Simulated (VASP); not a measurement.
Y3Mg, 4 atoms in the cell. Symmetry: Pm-3m, No. 221, cubic system. The conventional cell has a = 4.946 Å, b = 4.946 Å, c = 4.946 Å, α = 90.00°, β = 90.00°, γ = 90.00°. Around Y (site symmetry 4/mmm) lie 8 Y at 3.50 Å and 4 Mg at 3.50 Å. Mg (site symmetry m-3m) is surrounded by 12 Y at 3.50 Å. The cell comes from a database or a generator and needn't be the stable form of this composition.

```yaml
Program: VASP 6.6.1
Task: single point
Functional: PBE
Potentials_or_basis: VASP PAW PBE potentials, release 64 (Y_sv, Mg)
Cutoff: 520 eV
k_mesh: 8 × 8 × 8
Occupations: gaussian, width 0.1 eV
Spin: no spin polarisation
Dipole_correction: no
Further_INCAR_settings: ALGO = Normal; EDIFF = 1e-06; NBANDS = 26
```

Potentials or basis: VASP PAW PBE potentials, release 64 (Y_sv, Mg).

Launch:

```sh
$ cat potpaw_PBE.64/Y_sv/POTCAR potpaw_PBE.64/Mg/POTCAR > POTCAR
$ mpirun -np 1 vasp_std > vasp.out
```

Hardware: 1 thread of Intel(R) Xeon(R) 6975P-C (Granite Rapids), with other jobs on the host.

How long does it take, and how much memory?

Wall time 94 s on 1 thread of Intel(R) Xeon(R) 6975P-C (Granite Rapids), with other jobs on the host, peak memory 0.3 GiB. Counts: scf iterations 15, k points 35.
